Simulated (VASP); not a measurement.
# TiRh3 (P1) in VASP: single point with r2SCAN

Aim: the single point of TiRh3 with r2SCAN.

All numbers are computed with VASP 6.6.1; they aren't measurements. Logs are shortened: lines on timing, memory, paths and dates and some standing lists are left out, and cuts for length are marked.

## Step 1: The cell of the first run

The typed cell holds 8 atoms: a = 7.643 Å, b = 3.822 Å, c = 3.822 Å, α = 90.00°, β = 90.00°, γ = 90.00°.

## Step 2: Single point, r2SCAN

Input file POSCAR:

```
TiRh3
1.0
    7.6431980000      0.0000000000      0.0000000000
    0.0000000000      3.8215990000      0.0000000000
    0.0000000000      0.0000000000      3.8215990000
Ti Rh
2 6
Direct
   -0.0128741922      0.0106939530      0.0027200656
    0.4955429651     -0.0142299074     -0.0194562538
    0.0019180453      0.4882717941      0.5132409235
    0.2451620382      0.0098628872      0.4988095297
    0.2512982131      0.5018692437     -0.0053338930
    0.5052440091      0.5068870386      0.4935452411
    0.7518023215     -0.0003919825      0.5023920615
    0.7542944720      0.4950870042     -0.0051133047
```

Input file INCAR.step1:

```
SYSTEM = TiRh3
  PREC = Accurate
  ENCUT = 440
  ISMEAR = 0
  SIGMA = 0.3
  LREAL = .False.
  LASPH = .True.
  NELM = 120
  NBANDS = 67
  GGA = PE
  ALGO = Normal
  EDIFF = 1E-5
  LWAVE = .True.
  LCHARG = .False.
  GGA_COMPAT = .False.
```

Input file INCAR.step2:

```
SYSTEM = TiRh3
  PREC = Accurate
  ENCUT = 440
  EDIFF = 1E-6
  ISMEAR = 0
  SIGMA = 0.3
  LREAL = .False.
  LASPH = .True.
  NELM = 120
  ALGO = Normal
  ISIF = 2
  LWAVE = .False.
  LCHARG = .False.
  METAGGA = R2SCAN
  LMIXTAU = .True.
  NBANDS = 67
  ISTART = 1
  GGA_COMPAT = .False.
```

Input file KPOINTS:

```
regular mesh
0
Gamma
  1 1 1
  0 0 0
```

Potentials or basis: VASP PAW PBE potentials, release 64 (Ti_sv, Rh_pv).

Started as:

```console
$ cat potpaw_PBE.64/Ti_sv/POTCAR potpaw_PBE.64/Rh_pv/POTCAR > POTCAR
$ cp INCAR.step1 INCAR
$ mpirun -np 1 vasp_gam > vasp.out
$ cp INCAR.step2 INCAR
$ mpirun -np 1 vasp_gam > vasp.out
```

OUTCAR:

```text
SYSTEM = TiRh3
   PREC = Accurate
   ENCUT = 440
   EDIFF = 1E-6
   ISMEAR = 0
   LREAL = .False.
   LASPH = .True.
   NELM = 120
   ISIF = 2
   METAGGA = R2SCAN
   ISTART = 1

 ion  position               nearest neighbor table
   1  0.987  0.011  0.003-   8 2.57   3 2.62   7 2.62   7 2.63   8 2.66   3 2.67   4 2.74   3 2.74
                             4 2.76   5 2.76   3 2.79   5 2.80
   2  0.496  0.986  0.981-   6 2.61   5 2.63   4 2.66   7 2.68   6 2.68   5 2.72   8 2.73   6 2.73
                             4 2.76   8 2.78   6 2.80   7 2.80
   3  0.002  0.488  0.513-   4 2.61   1 2.62   8 2.64   5 2.65   7 2.67   1 2.67   4 2.73   7 2.73
                             1 2.74   8 2.74   5 2.75   1 2.79
   4  0.245  0.010  0.499-   3 2.61   2 2.66   5 2.67   5 2.69   5 2.71   3 2.73   5 2.74   1 2.74
                             6 2.75   2 2.76   1 2.76   6 2.77
   5  0.251  0.502  0.995-   2 2.63   3 2.65   4 2.67   4 2.69   4 2.71   2 2.72   6 2.72   6 2.73
                             4 2.74   3 2.75   1 2.76   1 2.80
   6  0.505  0.507  0.494-   2 2.61   7 2.66   2 2.68   8 2.69   8 2.70   7 2.70   5 2.72   5 2.73
                             2 2.73   4 2.75   4 2.77   2 2.80
   7  0.752  1.000  0.502-   1 2.62   1 2.63   6 2.66   8 2.67   3 2.67   2 2.68   8 2.69   6 2.70
                             8 2.71   3 2.73   8 2.73   2 2.80
   8  0.754  0.495  0.995-   1 2.57   3 2.64   1 2.66   7 2.67   6 2.69   7 2.69   6 2.70   7 2.71
                             2 2.73   7 2.73   3 2.74   2 2.78

  LATTYP: Found a simple tetragonal cell.
 ALAT       =     3.8215990000
 C/A-ratio  =     2.0000000000

  Lattice vectors:

 A1 = (   0.0000000000,   3.8215990000,   0.0000000000)
 A2 = (   0.0000000000,   0.0000000000,   3.8215990000)
 A3 = (   7.6431980000,   0.0000000000,   0.0000000000)

Analysis of symmetry for initial positions (statically):
=====================================================================
 Subroutine PRICEL returns:
 Original cell was already a primitive cell.

 Routine SETGRP: Setting up the symmetry group for a
 simple tetragonal supercell.

 Subroutine GETGRP returns: Found  1 space group operations
 (whereof  1 operations were pure point group operations)
 out of a pool of 16 trial point group operations.

The static configuration has the point symmetry C_1 .

Analysis of symmetry for dynamics (positions and initial velocities):
=====================================================================
 Subroutine PRICEL returns:
 Original cell was already a primitive cell.

 Routine SETGRP: Setting up the symmetry group for a
 simple tetragonal supercell.

 Subroutine GETGRP returns: Found  1 space group operations
 (whereof  1 operations were pure point group operations)
 out of a pool of 16 trial point group operations.

The dynamic configuration has the point symmetry C_1 .

 Subroutine INISYM returns: Found  1 space group operations
 (whereof  1 operations are pure point group operations),
 and found     1 'primitive' translations

----------------------------------------------------------------------------------------

                                     Primitive cell

  volume of cell :     111.6260

  direct lattice vectors                    reciprocal lattice vectors
     7.643198000  0.000000000  0.000000000     0.130835286  0.000000000  0.000000000
     0.000000000  3.821599000  0.000000000     0.000000000  0.261670573  0.000000000
     0.000000000  0.000000000  3.821599000     0.000000000  0.000000000  0.261670573

  length of vectors
     7.643198000  3.821599000  3.821599000     0.130835286  0.261670573  0.261670573

  position of ions in fractional coordinates (direct lattice)
     0.987125808  0.010693953  0.002720066
     0.495542965  0.985770093  0.980543746
     0.001918045  0.488271794  0.513240923
     0.245162038  0.009862887  0.498809530
     0.251298213  0.501869244  0.994666107
     0.505244009  0.506887039  0.493545241
     0.751802322  0.999608018  0.502392061
     0.754294472  0.495087004  0.994886695

  ion indices of the primitive-cell ions
   primitive index   ion index
                 1           1
                 2           2
                 3           3
                 4           4
                 5           5
                 6           6
                 7           7
                 8           8

----------------------------------------------------------------------------------------

 KPOINTS: regular mesh

Automatic generation of k-mesh.
 Grid dimensions read from file:
 generate k-points for:    1    1    1

 Generating k-lattice:

  Cartesian coordinates                     Fractional coordinates (reciprocal lattice)
     0.130835286  0.000000000  0.000000000     1.000000000  0.000000000  0.000000000
     0.000000000  0.261670573  0.000000000     0.000000000  1.000000000  0.000000000
     0.000000000  0.000000000  0.261670573     0.000000000  0.000000000  1.000000000

  Length of vectors
     0.130835286  0.261670573  0.261670573

  Shift w.r.t. Gamma in fractional coordinates (k-lattice)
     0.000000000  0.000000000  0.000000000

 Subroutine IBZKPT returns following result:
 ===========================================

 Found      1 irreducible k-points:

 Following reciprocal coordinates:
            Coordinates               Weight
  0.000000  0.000000  0.000000      1.000000
   k-points           NKPTS =      1   k-points in BZ     NKDIM =      1   number of bands    NBANDS=     67
   number of dos      NEDOS =    301   number of ions     NIONS =      8
   total plane-waves  NPLWV =  42336
   dimension x,y,z NGX =    54 NGY =   28 NGZ =   28
   dimension x,y,z NGXF=   108 NGYF=   56 NGZF=   56
   ions per type =               2   6
   NGX,Y,Z   is equivalent  to a cutoff of  11.75, 12.18, 12.18 a.u.
   NGXF,Y,Z  is equivalent  to a cutoff of  23.49, 24.36, 24.36 a.u.
 SYSTEM =  TiRh3
   PREC   = accura    normal or accurate (medium, high low for compatibility)
   ISTART =      1    job   : 0-new  1-cont  2-samecut
   ICHARG =      0    charge: 1-file 2-atom 10-const
   ISPIN  =      1    spin polarized calculation?
   LNONCOLLINEAR =      F non collinear calculations
   LSORBIT =      F    spin-orbit coupling
   LASPH  =      T    aspherical Exc in radial PAW
   ENCUT  =  440.0 eV  32.34 Ry    5.69 a.u.  13.07  6.54  6.54*2*pi/ulx,y,z
   NELM   =    120;   NELMIN=  2; NELMDL=  0     # of ELM steps
   EDIFF  = 0.1E-05   stopping-criterion for ELM
   LREAL  =      F    real-space projection
   EDIFFG = 0.1E-04   stopping-criterion for IOM
   NSW    =      0    number of steps for IOM
   IBRION =     -1    ionic relax: 0-MD 1-quasi-New 2-CG
   NFREE  =      0    steps in history (QN), initial steepest desc. (CG)
   ISIF   =      2    stress and relaxation
   ISYM   =      2    0-nonsym 1-usesym 2-fastsym
   POTIM  = 0.5000    time-step for ionic-motion
   TEBEG  =    0.0;   TEEND  =   0.0 temperature during run
   PSTRESS=    0.0 pullay stress
   NELECT =     114.0000    total number of electrons
   NUPDOWN=      -1.0000    fix difference up-down
   EMIN   =  10.00;   EMAX   =-10.00  energy-range for DOS
   EFERMI =   0.00;   METHOD = LEGACY
   ISMEAR =     0;   SIGMA  =   0.30  broadening in eV -4-tet -1-fermi 0-gaus
   EFERMI_NEDOS =   21; number of points for ismear=-14 and -15
   IALGO  =     38    algorithm
   IMIX   =      4    mixing-type and parameters
     AMIX     =   0.40;   BMIX     =  1.00
     AMIX_MAG =   1.60;   BMIX_MAG =  1.00
  volume/ion in A,a.u.               =      13.95        94.16
  Fermi-wavevector in a.u.,A,eV,Ry     =   1.648623  3.115446 36.980058  2.717958
  Thomas-Fermi vector in A             =   2.737881
   LORBIT       =      0    0 simple, 1 ext, 2 COOP (PROOUT), +10 PAW based schemes
   METAGGA = R2SCAN    functional components
   LHFCALC =     F    Hartree Fock is set to
   AEXX    =    0.0000 exact exchange contribution
   IVDW    =     0    specifies the selected vdW correction
   LEPSILON=     F    determine dielectric tensor
   LRPA    =     F    only Hartree local field effects (RPA)
 non-spin polarized calculation
 Gauss-broadening in eV      SIGMA  =   0.30
  energy-cutoff  :      440.00
  volume of cell :      111.63
 maximum number of plane-waves:      1178
 NGX is ok and might be reduce to    54
   NGX = 27   NGY = 13   NGZ = 13

 number of electron     114.0000014 magnetization

 Free energy of the ion-electron system (eV)
  ---------------------------------------------------
  ext. energy  EPLUGINS =         0.00000000
  ---------------------------------------------------
  free energy    TOTEN  =      -177.29684648 eV

  energy without entropy =     -176.41197318  energy(sigma->0) =     -176.85440983

 E-fermi :  12.7705     XC(G=0): -14.5384

 val. band max:       12.7446083886   @ k =   0.0000   0.0000   0.0000
 cond. band min:      12.8943088442   @ k =   0.0000   0.0000   0.0000
 fundamental gap:      0.1497004555
 Fermi energy:        12.7705121405

 k-point     1 :       0.0000    0.0000    0.0000
  band No.  band energies     occupation
      1     -47.3405      2.00000
      2     -47.3060      2.00000
      3     -36.5050      2.00000
      4     -36.4975      2.00000
      5     -36.4226      2.00000
      6     -36.4087      2.00000
      7     -36.2192      2.00000
      8     -36.1094      2.00000
      9     -36.0998      2.00000
     10     -36.0784      2.00000
     11     -36.0367      2.00000
     12     -36.0316      2.00000
     13     -35.7436      2.00000
     14     -35.7391      2.00000
     15     -35.7189      2.00000
     16     -35.7170      2.00000
     17     -35.6195      2.00000
     18     -35.5645      2.00000
     19     -35.4842      2.00000
     20     -35.4772      2.00000
     21     -22.6704      2.00000
     22     -22.6595      2.00000
     23     -22.6411      2.00000
     24     -22.6281      2.00000
     25     -22.5061      2.00000
     26     -22.4551      2.00000
     27       3.6505      2.00000
     28       5.2427      2.00000
     29       5.7651      2.00000
     30       5.7803      2.00000
     31       5.8661      2.00000
     32       6.0556      2.00000
     33       6.1489      2.00000
     34       6.1685      2.00000
     35       6.4137      2.00000
     36       6.5176      2.00000
     37       6.9771      2.00000
     38       7.2537      2.00000
     39       7.8862      2.00000
     40       8.0505      2.00000
     41       8.0607      2.00000
     42       8.5030      2.00000
     43       8.5164      2.00000
     44       9.1256      2.00000
     45       9.4218      2.00000
     46       9.4258      2.00000
     47       9.9370      2.00000
     48      10.0734      2.00000
     49      10.5113      2.00000
     50      10.5437      2.00000
     51      10.8080      2.00000
     52      11.1524      2.00000
     53      11.3107      2.00000
     54      11.4753      2.00000
     55      12.4194      1.90214
     56      12.7222      1.17999
     57      12.7446      1.09719
     58      12.8943      0.55950
     59      12.9227      0.47309
     60      12.9451      0.41045
     61      12.9577      0.37762
     62      13.6778      0.00002
     63      13.8154      0.00000
     64      14.5062      0.00000
     65      14.5567      0.00000
     66      15.0132      0.00000
     67      15.0793      0.00000

------------------------ aborting loop because EDIFF is reached ----------------------------------------

  FORCE on cell =-STRESS in cart. coord.  units (eV):
  Direction    XX          YY          ZZ          XY          YZ          ZX
  --------------------------------------------------------------------------------------
  -------------------------------------------------------------------------------------
  Total       26.8906669     -8.2896517     -8.4980576     -0.1256321      0.0045516     -0.0307716
  in kB      385.9640151   -118.9820715   -121.9733390     -1.8032076      0.0653295     -0.4416671
  external PRESSURE =      48.3362015 kB  Pullay stress =       0.0000000 kB

 VOLUME and BASIS-vectors are now :
 -----------------------------------------------------------------------------
  energy-cutoff  :      440.00
  volume of cell :      111.63
      direct lattice vectors                 reciprocal lattice vectors
     7.643198000  0.000000000  0.000000000     0.130835286  0.000000000  0.000000000
     0.000000000  3.821599000  0.000000000     0.000000000  0.261670573  0.000000000
     0.000000000  0.000000000  3.821599000     0.000000000  0.000000000  0.261670573

 POSITION                                       TOTAL-FORCE (eV/Angst)
 -----------------------------------------------------------------------------------
      7.54480      0.04087      0.01039         1.091664     -0.752784      0.101565
      3.78753      3.76722      3.74724         0.110566      0.904119      0.635779
      0.01466      1.86598      1.96140        -0.243723      0.907970     -0.546447
      1.87382      0.03769      1.90625        -0.176986     -0.059743     -0.039964
      1.92072      1.91794      3.80121         0.683513     -0.405926      0.063112
      3.86168      1.93712      1.88613        -0.739791     -0.513127     -0.286326
      5.74617      3.82010      1.91994        -0.462269      0.185186      0.431116
      5.76522      1.89202      3.80206        -0.262975     -0.265696     -0.358833
 -----------------------------------------------------------------------------------
    total drift:                               -0.006108      0.000178      0.001824

  FREE ENERGIE OF THE ION-ELECTRON SYSTEM (eV)
  ---------------------------------------------------
  free  energy   TOTEN  =      -177.2968464828 eV

  energy  without entropy=     -176.4119731809  energy(sigma->0) =     -176.85440983
```

Wall time 2 min (1 thread of Intel Xeon Platinum 8375C at 2.90GHz (Ice Lake), shared host); peak memory 0.2 GiB.

What came out:

| Quantity | Value |
| --- | --- |
| Free energy | -177.2968 eV |
| Pressure | 4.8 GPa |
| Largest force | 1.330 eV/Å |

Forces on the atoms (eV/Å):
```
Ti   1.092 -0.753  0.102
Ti   0.111  0.904  0.636
Rh  -0.244  0.908 -0.546
Rh  -0.177 -0.060 -0.040
Rh   0.684 -0.406  0.063
Rh  -0.740 -0.513 -0.286
Rh  -0.462  0.185  0.431
Rh  -0.263 -0.266 -0.359
```

Caveat: the k points lie up to 1.64 Å⁻¹ apart, too coarse for converged energies, forces and pressures; so wide a smearing shifts energies and pressures; the PAW data sets were made with another functional, which shifts forces and pressure a little.
